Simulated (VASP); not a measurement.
# ScGa (Cmcm) in VASP: further runs

Runs on ScGa. Level: r2SCAN. Tasks: single point.

All numbers are computed with VASP 6.6.1; they aren't measurements. Logs are shortened: lines on timing, memory, paths and dates and some standing lists are left out, and cuts for length are marked.

### 1 The cell of the first run

The structure is orthorhombic, space group Cmcm (No. 63). Conventional cell: a = 4.067 Å, b = 10.205 Å, c = 3.886 Å, α = 90.00°, β = 90.00°, γ = 90.00°. Sc (site symmetry m2m) has 7 Ga at 2.87 to 3.01 Å and 8 Sc at 3.41 to 3.89 Å within 3.9 Å. Ga (site symmetry m2m) has 2 Ga at 2.55 Å and 7 Sc at 2.87 to 3.01 Å within 3.4 Å.

### 2 Single point, r2SCAN

Contents of POSCAR:

```
ScGa
1.0
    2.0336119497     -5.1026404968      0.0000000000
    2.0336119497      5.1026404968      0.0000000000
    0.0000000000      0.0000000000      3.8862278334
Sc Ga
2 2
Direct
    0.8625702532      0.1374297468      0.7500000000
    0.1374297468      0.8625702532      0.2500000000
    0.5805342928      0.4194657072      0.7500000000
    0.4194657072      0.5805342928      0.2500000000
```

Contents of INCAR.step1:

```
  PREC = Accurate
  ENCUT = 520
  ISMEAR = 0
  SIGMA = 0.1
  LREAL = F
  LASPH = T
  NELM = 100
  NBANDS = 32
  GGA = PE
  ALGO = Normal
  EDIFF = 1E-4
  LWAVE = T
  LCHARG = F
  LUSENCCL = F
```

Contents of INCAR.step2:

```
  PREC = Accurate
  ENCUT = 520
  EDIFF = 1E-6
  ISMEAR = 0
  SIGMA = 0.1
  LREAL = F
  LASPH = T
  NELM = 100
  ALGO = Normal
  ISIF = 2
  LWAVE = F
  LCHARG = F
  METAGGA = R2SCAN
  LMIXTAU = T
  NBANDS = 32
  ISTART = 1
  LUSENCCL = F
```

Contents of KPOINTS:

```
regular mesh
0
Gamma
  12 12 12
```

Potentials or basis: VASP PAW PBE potentials, release 64 (Sc_sv, Ga_d).

On the command line:

```bash
cat potpaw_PBE.64/Sc_sv/POTCAR potpaw_PBE.64/Ga_d/POTCAR > POTCAR
cp INCAR.step1 INCAR
mpirun -np 1 vasp_std > vasp.out
cp INCAR.step2 INCAR
mpirun -np 1 vasp_std > vasp.out
```

OUTCAR:

```text
PREC = Accurate
   ENCUT = 520
   EDIFF = 1E-6
   ISMEAR = 0
   LREAL = F
   LASPH = T
   NELM = 100
   ISIF = 2
   METAGGA = R2SCAN
   ISTART = 1

 ion  position               nearest neighbor table
   1  0.863  0.137  0.750-   4 2.87   4 2.87   4 2.87   4 2.87   3 2.88   3 3.01   3 3.01   2 3.41
                             2 3.41
   2  0.137  0.863  0.250-   3 2.87   3 2.87   3 2.87   3 2.87   4 2.88   4 3.01   4 3.01   1 3.41
                             1 3.41
   3  0.581  0.419  0.750-   4 2.55   4 2.55   2 2.87   2 2.87   2 2.87   2 2.87   1 2.88   1 3.01
                             1 3.01
   4  0.419  0.581  0.250-   3 2.55   3 2.55   1 2.87   1 2.87   1 2.87   1 2.87   2 2.88   2 3.01
                             2 3.01

  LATTYP: Found a base centered orthorhombic cell.
 ALAT       =     4.0672238994
 B/A-ratio  =     2.5091515112
 C/A-ratio  =     0.9554988684

  Lattice vectors:

 A1 = (   2.0336119497,  -5.1026404968,   0.0000000000)
 A2 = (   2.0336119497,   5.1026404968,   0.0000000000)
 A3 = (   0.0000000000,   0.0000000000,   3.8862278334)

Analysis of symmetry for initial positions (statically):
=====================================================================
 Subroutine PRICEL returns:
 Original cell was already a primitive cell.

 Routine SETGRP: Setting up the symmetry group for a
 base centered orthorhombic supercell.

 Subroutine GETGRP returns: Found  8 space group operations
 (whereof  4 operations were pure point group operations)
 out of a pool of  8 trial point group operations.

The static configuration has the point symmetry C_2h.
 The point group associated with its full space group is D_2h.

Analysis of symmetry for dynamics (positions and initial velocities):
=====================================================================
 Subroutine PRICEL returns:
 Original cell was already a primitive cell.

 Routine SETGRP: Setting up the symmetry group for a
 base centered orthorhombic supercell.

 Subroutine GETGRP returns: Found  8 space group operations
 (whereof  4 operations were pure point group operations)
 out of a pool of  8 trial point group operations.

The dynamic configuration has the point symmetry C_2h.
 The point group associated with its full space group is D_2h.

 Subroutine INISYM returns: Found  8 space group operations
 (whereof  4 operations are pure point group operations),
 and found     1 'primitive' translations

----------------------------------------------------------------------------------------

                                     Primitive cell

  volume of cell :      80.6531

  direct lattice vectors                    reciprocal lattice vectors
     2.033611950 -5.102640497  0.000000000     0.245867949 -0.097988483  0.000000000
     2.033611950  5.102640497  0.000000000     0.245867949  0.097988483 -0.000000000
     0.000000000  0.000000000  3.886227833    -0.000000000  0.000000000  0.257318933

  length of vectors
     5.492951629  5.492951629  3.886227833     0.264674878  0.264674878  0.257318933

  position of ions in fractional coordinates (direct lattice)
     0.862570253  0.137429747  0.750000000
     0.137429747  0.862570253  0.250000000
     0.580534293  0.419465707  0.750000000
     0.419465707  0.580534293  0.250000000

  ion indices of the primitive-cell ions
   primitive index   ion index
                 1           1
                 2           2
                 3           3
                 4           4

----------------------------------------------------------------------------------------

 KPOINTS: regular mesh

Automatic generation of k-mesh.
 Grid dimensions read from file:
 generate k-points for:   12   12   12

 Generating k-lattice:

  Cartesian coordinates                     Fractional coordinates (reciprocal lattice)
     0.020488996 -0.008165707  0.000000000     0.083333333  0.000000000  0.000000000
     0.020488996  0.008165707 -0.000000000     0.000000000  0.083333333  0.000000000
    -0.000000000  0.000000000  0.021443244     0.000000000  0.000000000  0.083333333

  Length of vectors
     0.022056240  0.022056240  0.021443244

  Shift w.r.t. Gamma in fractional coordinates (k-lattice)
     0.000000000  0.000000000  0.000000000

 Subroutine IBZKPT returns following result:
 ===========================================

 Found    301 irreducible k-points:

 Following reciprocal coordinates:
            Coordinates               Weight
  0.000000  0.000000  0.000000      1.000000
  0.083333  0.000000  0.000000      4.000000
  0.166667  0.000000  0.000000      4.000000
  0.250000  0.000000  0.000000      4.000000
  0.333333  0.000000  0.000000      4.000000
  0.416667  0.000000  0.000000      4.000000
[... 16 lines left out ...]
  0.500000  0.166667  0.000000      4.000000
 -0.416667  0.166667  0.000000      4.000000
 [... further k-points ...]
   k-points           NKPTS =    301   k-points in BZ     NKDIM =    301   number of bands    NBANDS=     32
   number of dos      NEDOS =    301   number of ions     NIONS =      4
   total plane-waves  NPLWV =  52920
   dimension x,y,z NGX =    42 NGY =   42 NGZ =   30
   dimension x,y,z NGXF=    84 NGYF=   84 NGZF=   60
   ions per type =               2   2
   NGX,Y,Z   is equivalent  to a cutoff of  12.71, 12.71, 12.83 a.u.
   NGXF,Y,Z  is equivalent  to a cutoff of  25.42, 25.42, 25.67 a.u.
 SYSTEM =  unknown system
   PREC   = accura    normal or accurate (medium, high low for compatibility)
   ISTART =      1    job   : 0-new  1-cont  2-samecut
   ICHARG =      0    charge: 1-file 2-atom 10-const
   ISPIN  =      1    spin polarized calculation?
   LNONCOLLINEAR =      F non collinear calculations
   LSORBIT =      F    spin-orbit coupling
   LASPH  =      T    aspherical Exc in radial PAW
   ENCUT  =  520.0 eV  38.22 Ry    6.18 a.u.  10.21 10.21  7.23*2*pi/ulx,y,z
   NELM   =    100;   NELMIN=  2; NELMDL=  0     # of ELM steps
   EDIFF  = 0.1E-05   stopping-criterion for ELM
   LREAL  =      F    real-space projection
   EDIFFG = 0.1E-04   stopping-criterion for IOM
   NSW    =      0    number of steps for IOM
   IBRION =     -1    ionic relax: 0-MD 1-quasi-New 2-CG
   NFREE  =      0    steps in history (QN), initial steepest desc. (CG)
   ISIF   =      2    stress and relaxation
   ISYM   =      2    0-nonsym 1-usesym 2-fastsym
   POTIM  = 0.5000    time-step for ionic-motion
   TEBEG  =    0.0;   TEEND  =   0.0 temperature during run
   PSTRESS=    0.0 pullay stress
   NELECT =      48.0000    total number of electrons
   NUPDOWN=      -1.0000    fix difference up-down
   EMIN   =  10.00;   EMAX   =-10.00  energy-range for DOS
   EFERMI =   0.00;   METHOD = LEGACY
   ISMEAR =     0;   SIGMA  =   0.10  broadening in eV -4-tet -1-fermi 0-gaus
   EFERMI_NEDOS =   21; number of points for ismear=-14 and -15
   IALGO  =     38    algorithm
   IMIX   =      4    mixing-type and parameters
     AMIX     =   0.40;   BMIX     =  1.00
     AMIX_MAG =   1.60;   BMIX_MAG =  1.00
  volume/ion in A,a.u.               =      20.16       136.07
  Fermi-wavevector in a.u.,A,eV,Ry     =   1.377045  2.602238 25.800088  1.896253
  Thomas-Fermi vector in A             =   2.502234
   LORBIT       =      0    0 simple, 1 ext, 2 COOP (PROOUT), +10 PAW based schemes
   METAGGA = R2SCAN    functional components
   LHFCALC =     F    Hartree Fock is set to
   AEXX    =    0.0000 exact exchange contribution
   IVDW    =     0    specifies the selected vdW correction
   LEPSILON=     F    determine dielectric tensor
   LRPA    =     F    only Hartree local field effects (RPA)
 non-spin polarized calculation
 Gauss-broadening in eV      SIGMA  =   0.10
  energy-cutoff  :      520.00
  volume of cell :       80.65
 maximum number of plane-waves:      2203
 NGX is ok and might be reduce to    42
   NGX = 21   NGY = 21   NGZ = 15

 number of electron      47.9999985 magnetization

 Free energy of the ion-electron system (eV)
  ---------------------------------------------------
  ext. energy  EPLUGINS =         0.00000000
  ---------------------------------------------------
  free energy    TOTEN  =       -48.39311634 eV

  energy without entropy =      -48.37649661  energy(sigma->0) =      -48.38480648

 E-fermi :   4.7080     XC(G=0): -11.5389

 val. band max:        4.7041325506   @ k =  -0.4167   0.0833   0.3333
 cond. band min:       4.7093131853   @ k =   0.0000   0.0000   0.4167
 fundamental gap:      0.0051806348
 Fermi energy:         4.7079969259

 k-point     1 :       0.0000    0.0000    0.0000
  band No.  band energies     occupation
      1     -47.0257      2.00000
      2     -47.0034      2.00000
      3     -24.7527      2.00000
      4     -24.6853      2.00000
      5     -24.6653      2.00000
      6     -24.6583      2.00000
[... 24 lines left out ...]
     31       8.0281      0.00000
     32       9.4802      0.00000

 k-point     2 :       0.0833    0.0000    0.0000
  band No.  band energies     occupation
      1     -47.0253      2.00000
      2     -47.0036      2.00000
      3     -24.7517      2.00000
      4     -24.6878      2.00000
      5     -24.6668      2.00000
      6     -24.6573      2.00000
[... 24 lines left out ...]
     31       8.0987      0.00000
     32       8.9172      0.00000

 k-point     3 :       0.1667    0.0000    0.0000
  band No.  band energies     occupation
      1     -47.0243      2.00000
      2     -47.0041      2.00000
      3     -24.7493      2.00000
      4     -24.6946      2.00000
      5     -24.6705      2.00000
      6     -24.6547      2.00000
[... 24 lines left out ...]
     31       8.3246      0.00000
     32       8.3438      0.00000

 k-point     4 :       0.2500    0.0000    0.0000
  band No.  band energies     occupation
      1     -47.0228      2.00000
      2     -47.0050      2.00000
      3     -24.7465      2.00000
      4     -24.7043      2.00000
      5     -24.6742      2.00000
      6     -24.6507      2.00000
[... 24 lines left out ...]
     31       8.0972      0.00000
     32       8.9149      0.00000

 k-point     5 :       0.3333    0.0000    0.0000
  band No.  band energies     occupation
      1     -47.0211      2.00000
      2     -47.0061      2.00000
      3     -24.7445      2.00000
      4     -24.7142      2.00000
      5     -24.6758      2.00000
      6     -24.6461      2.00000
[... 584 lines left out ...]
     31       8.0035      0.00000
     32       8.6810      0.00000

 k-point    22 :       0.4167    0.1667    0.0000
  band No.  band energies     occupation
      1     -47.0184      2.00000
      2     -47.0084      2.00000
      3     -24.7461      2.00000
      4     -24.7126      2.00000
      5     -24.6783      2.00000
      6     -24.6380      2.00000
[... 24 lines left out ...]
     31       7.8782      0.00000
     32       8.4947      0.00000

 k-point    23 :       0.5000    0.1667    0.0000
  band No.  band energies     occupation
      1     -47.0187      2.00000
      2     -47.0085      2.00000
      3     -24.7405      2.00000
      4     -24.7123      2.00000
      5     -24.6724      2.00000
      6     -24.6386      2.00000
[... 24 lines left out ...]
     31       7.8213      0.00000
     32       8.5267      0.00000

 k-point    24 :      -0.4167    0.1667    0.0000
  band No.  band energies     occupation
      1     -47.0200      2.00000
      2     -47.0078      2.00000
      3     -24.7360      2.00000
      4     -24.7096      2.00000
      5     -24.6668      2.00000
      6     -24.6420      2.00000
[... 24 lines left out ...]
     31       7.8079      0.00000
     32       8.6306      0.00000

 [... further k-points ...]

------------------------ aborting loop because EDIFF is reached ----------------------------------------

  FORCE on cell =-STRESS in cart. coord.  units (eV):
  Direction    XX          YY          ZZ          XY          YZ          ZX
  --------------------------------------------------------------------------------------
  -------------------------------------------------------------------------------------
  Total       -0.3642588     -0.3734254     -0.3810933      0.0000000      0.0000000      0.0000000
  in kB       -7.2360121     -7.4181071     -7.5704303      0.0000000      0.0000000      0.0000000
  external PRESSURE =      -7.4081831 kB  Pullay stress =       0.0000000 kB

 VOLUME and BASIS-vectors are now :
 -----------------------------------------------------------------------------
  energy-cutoff  :      520.00
  volume of cell :       80.65
      direct lattice vectors                 reciprocal lattice vectors
     2.033611950 -5.102640497  0.000000000     0.245867949 -0.097988483  0.000000000
     2.033611950  5.102640497  0.000000000     0.245867949  0.097988483 -0.000000000
     0.000000000  0.000000000  3.886227833    -0.000000000  0.000000000  0.257318933

 POSITION                                       TOTAL-FORCE (eV/Angst)
 -----------------------------------------------------------------------------------
      2.03361     -3.70013      2.91467         0.000000      0.009589      0.000000
      2.03361      3.70013      0.97156         0.000000     -0.009589     -0.000000
      2.03361     -0.82188      2.91467         0.000000     -0.003494      0.000000
      2.03361      0.82188      0.97156         0.000000      0.003494     -0.000000
 -----------------------------------------------------------------------------------
    total drift:                                0.000000     -0.000000      0.000000

  FREE ENERGIE OF THE ION-ELECTRON SYSTEM (eV)
  ---------------------------------------------------
  free  energy   TOTEN  =       -48.3931163439 eV

  energy  without entropy=      -48.3764966147  energy(sigma->0) =      -48.38480648
```

Wall time 22 min (1 × NVIDIA H100 80GB with 1 thread of AMD EPYC 7R13 (Zen 3), shared host); peak memory 1.8 GiB.

What came out:

* Free energy: -48.3931 eV
* Pressure: -0.7 GPa
* Largest force: 0.010 eV/Å
* Band gap on the k mesh: zero (bands 24 and 25 overlap by 1.04 eV)

Forces on the atoms (eV/Å):
```
Sc   0.000  0.010  0.000
Sc   0.000 -0.010  0.000
Ga   0.000 -0.003  0.000
Ga   0.000  0.003  0.000
```

Caveat: the PAW data sets were made with another functional, which shifts forces and pressure a little.

### 3 Single point, r2SCAN

This run uses another cell than the first one, of 15.88 Å³/atom.

Contents of POSCAR:

```
ScGa
1.0
    1.6215193863     -5.0210154384      0.0000000000
    1.6215193863      5.0210154384      0.0000000000
    0.0000000000      0.0000000000      3.9019755984
Sc Ga
2 2
Direct
    0.8438198160      0.1561801840      0.7500000000
    0.1561801840      0.8438198160      0.2500000000
    0.5745307332      0.4254692668      0.7500000000
    0.4254692668      0.5745307332      0.2500000000
```

Contents of INCAR.step1:

```
PREC = Accurate
ENCUT = 520
ISMEAR = 0
SIGMA = 0.1
LREAL = False
LASPH = True
NELM = 100
NBANDS = 32
GGA = PE
ALGO = Normal
EDIFF = 1E-4
LWAVE = True
LCHARG = False
LUSENCCL = False
```

Contents of INCAR.step2:

```
PREC = Accurate
ENCUT = 520
EDIFF = 1E-6
ISMEAR = 0
SIGMA = 0.1
LREAL = False
LASPH = True
NELM = 100
ALGO = Normal
ISIF = 2
LWAVE = False
LCHARG = False
METAGGA = R2SCAN
LMIXTAU = True
NBANDS = 32
ISTART = 1
LUSENCCL = False
```

Contents of KPOINTS:

```
Automatic mesh
0
Gamma
  14 14 12
```

Potentials or basis: VASP PAW PBE potentials, release 64 (Sc_sv, Ga_d).

On the command line:

```bash
cat potpaw_PBE.64/Sc_sv/POTCAR potpaw_PBE.64/Ga_d/POTCAR > POTCAR
cp INCAR.step1 INCAR
mpirun -np 1 vasp_std > vasp.out
cp INCAR.step2 INCAR
mpirun -np 1 vasp_std > vasp.out
```

Wall time 25 min (1 × NVIDIA H100 80GB with 1 thread of AMD EPYC 7R13 (Zen 3), shared host); peak memory 1.8 GiB.

It converged, with:

- Free energy: -47.2990 eV
- Pressure: 25.6 GPa
- Largest force: 0.010 eV/Å
- Band gap on the k mesh: zero (bands 24 and 25 overlap by 2.26 eV)

Forces on the atoms (eV/Å):
```
Sc   0.000  0.010  0.000
Sc   0.000 -0.010  0.000
Ga   0.000  0.009  0.000
Ga   0.000 -0.009  0.000
```

Levels at points of the mesh, in eV from the Fermi level:
```tsv
k point	band 22	band 23	band 24	band 25	band 26	band 27
(0.00, 0.00, 0.00)	-1.31	-1.00	0.96	1.42	1.55	2.72
(0.50, 0.00, 0.00)	-2.60	-1.76	-0.40	-0.03	0.52	2.23
(0.50, 0.50, 0.00)	-1.67	-0.64	0.01	1.62	1.75	2.64
(0.00, 0.00, 0.50)	-2.21	-1.09	-1.09	1.00	1.00	2.79
(0.50, 0.00, 0.50)	-2.67	-2.09	-2.09	-0.08	-0.08	3.30
(0.50, 0.50, 0.50)	-4.12	0.53	0.53	1.64	1.64	2.47
```

Caveat: the cell stands under pressure; the PAW data sets were made with another functional, which shifts forces and pressure a little.
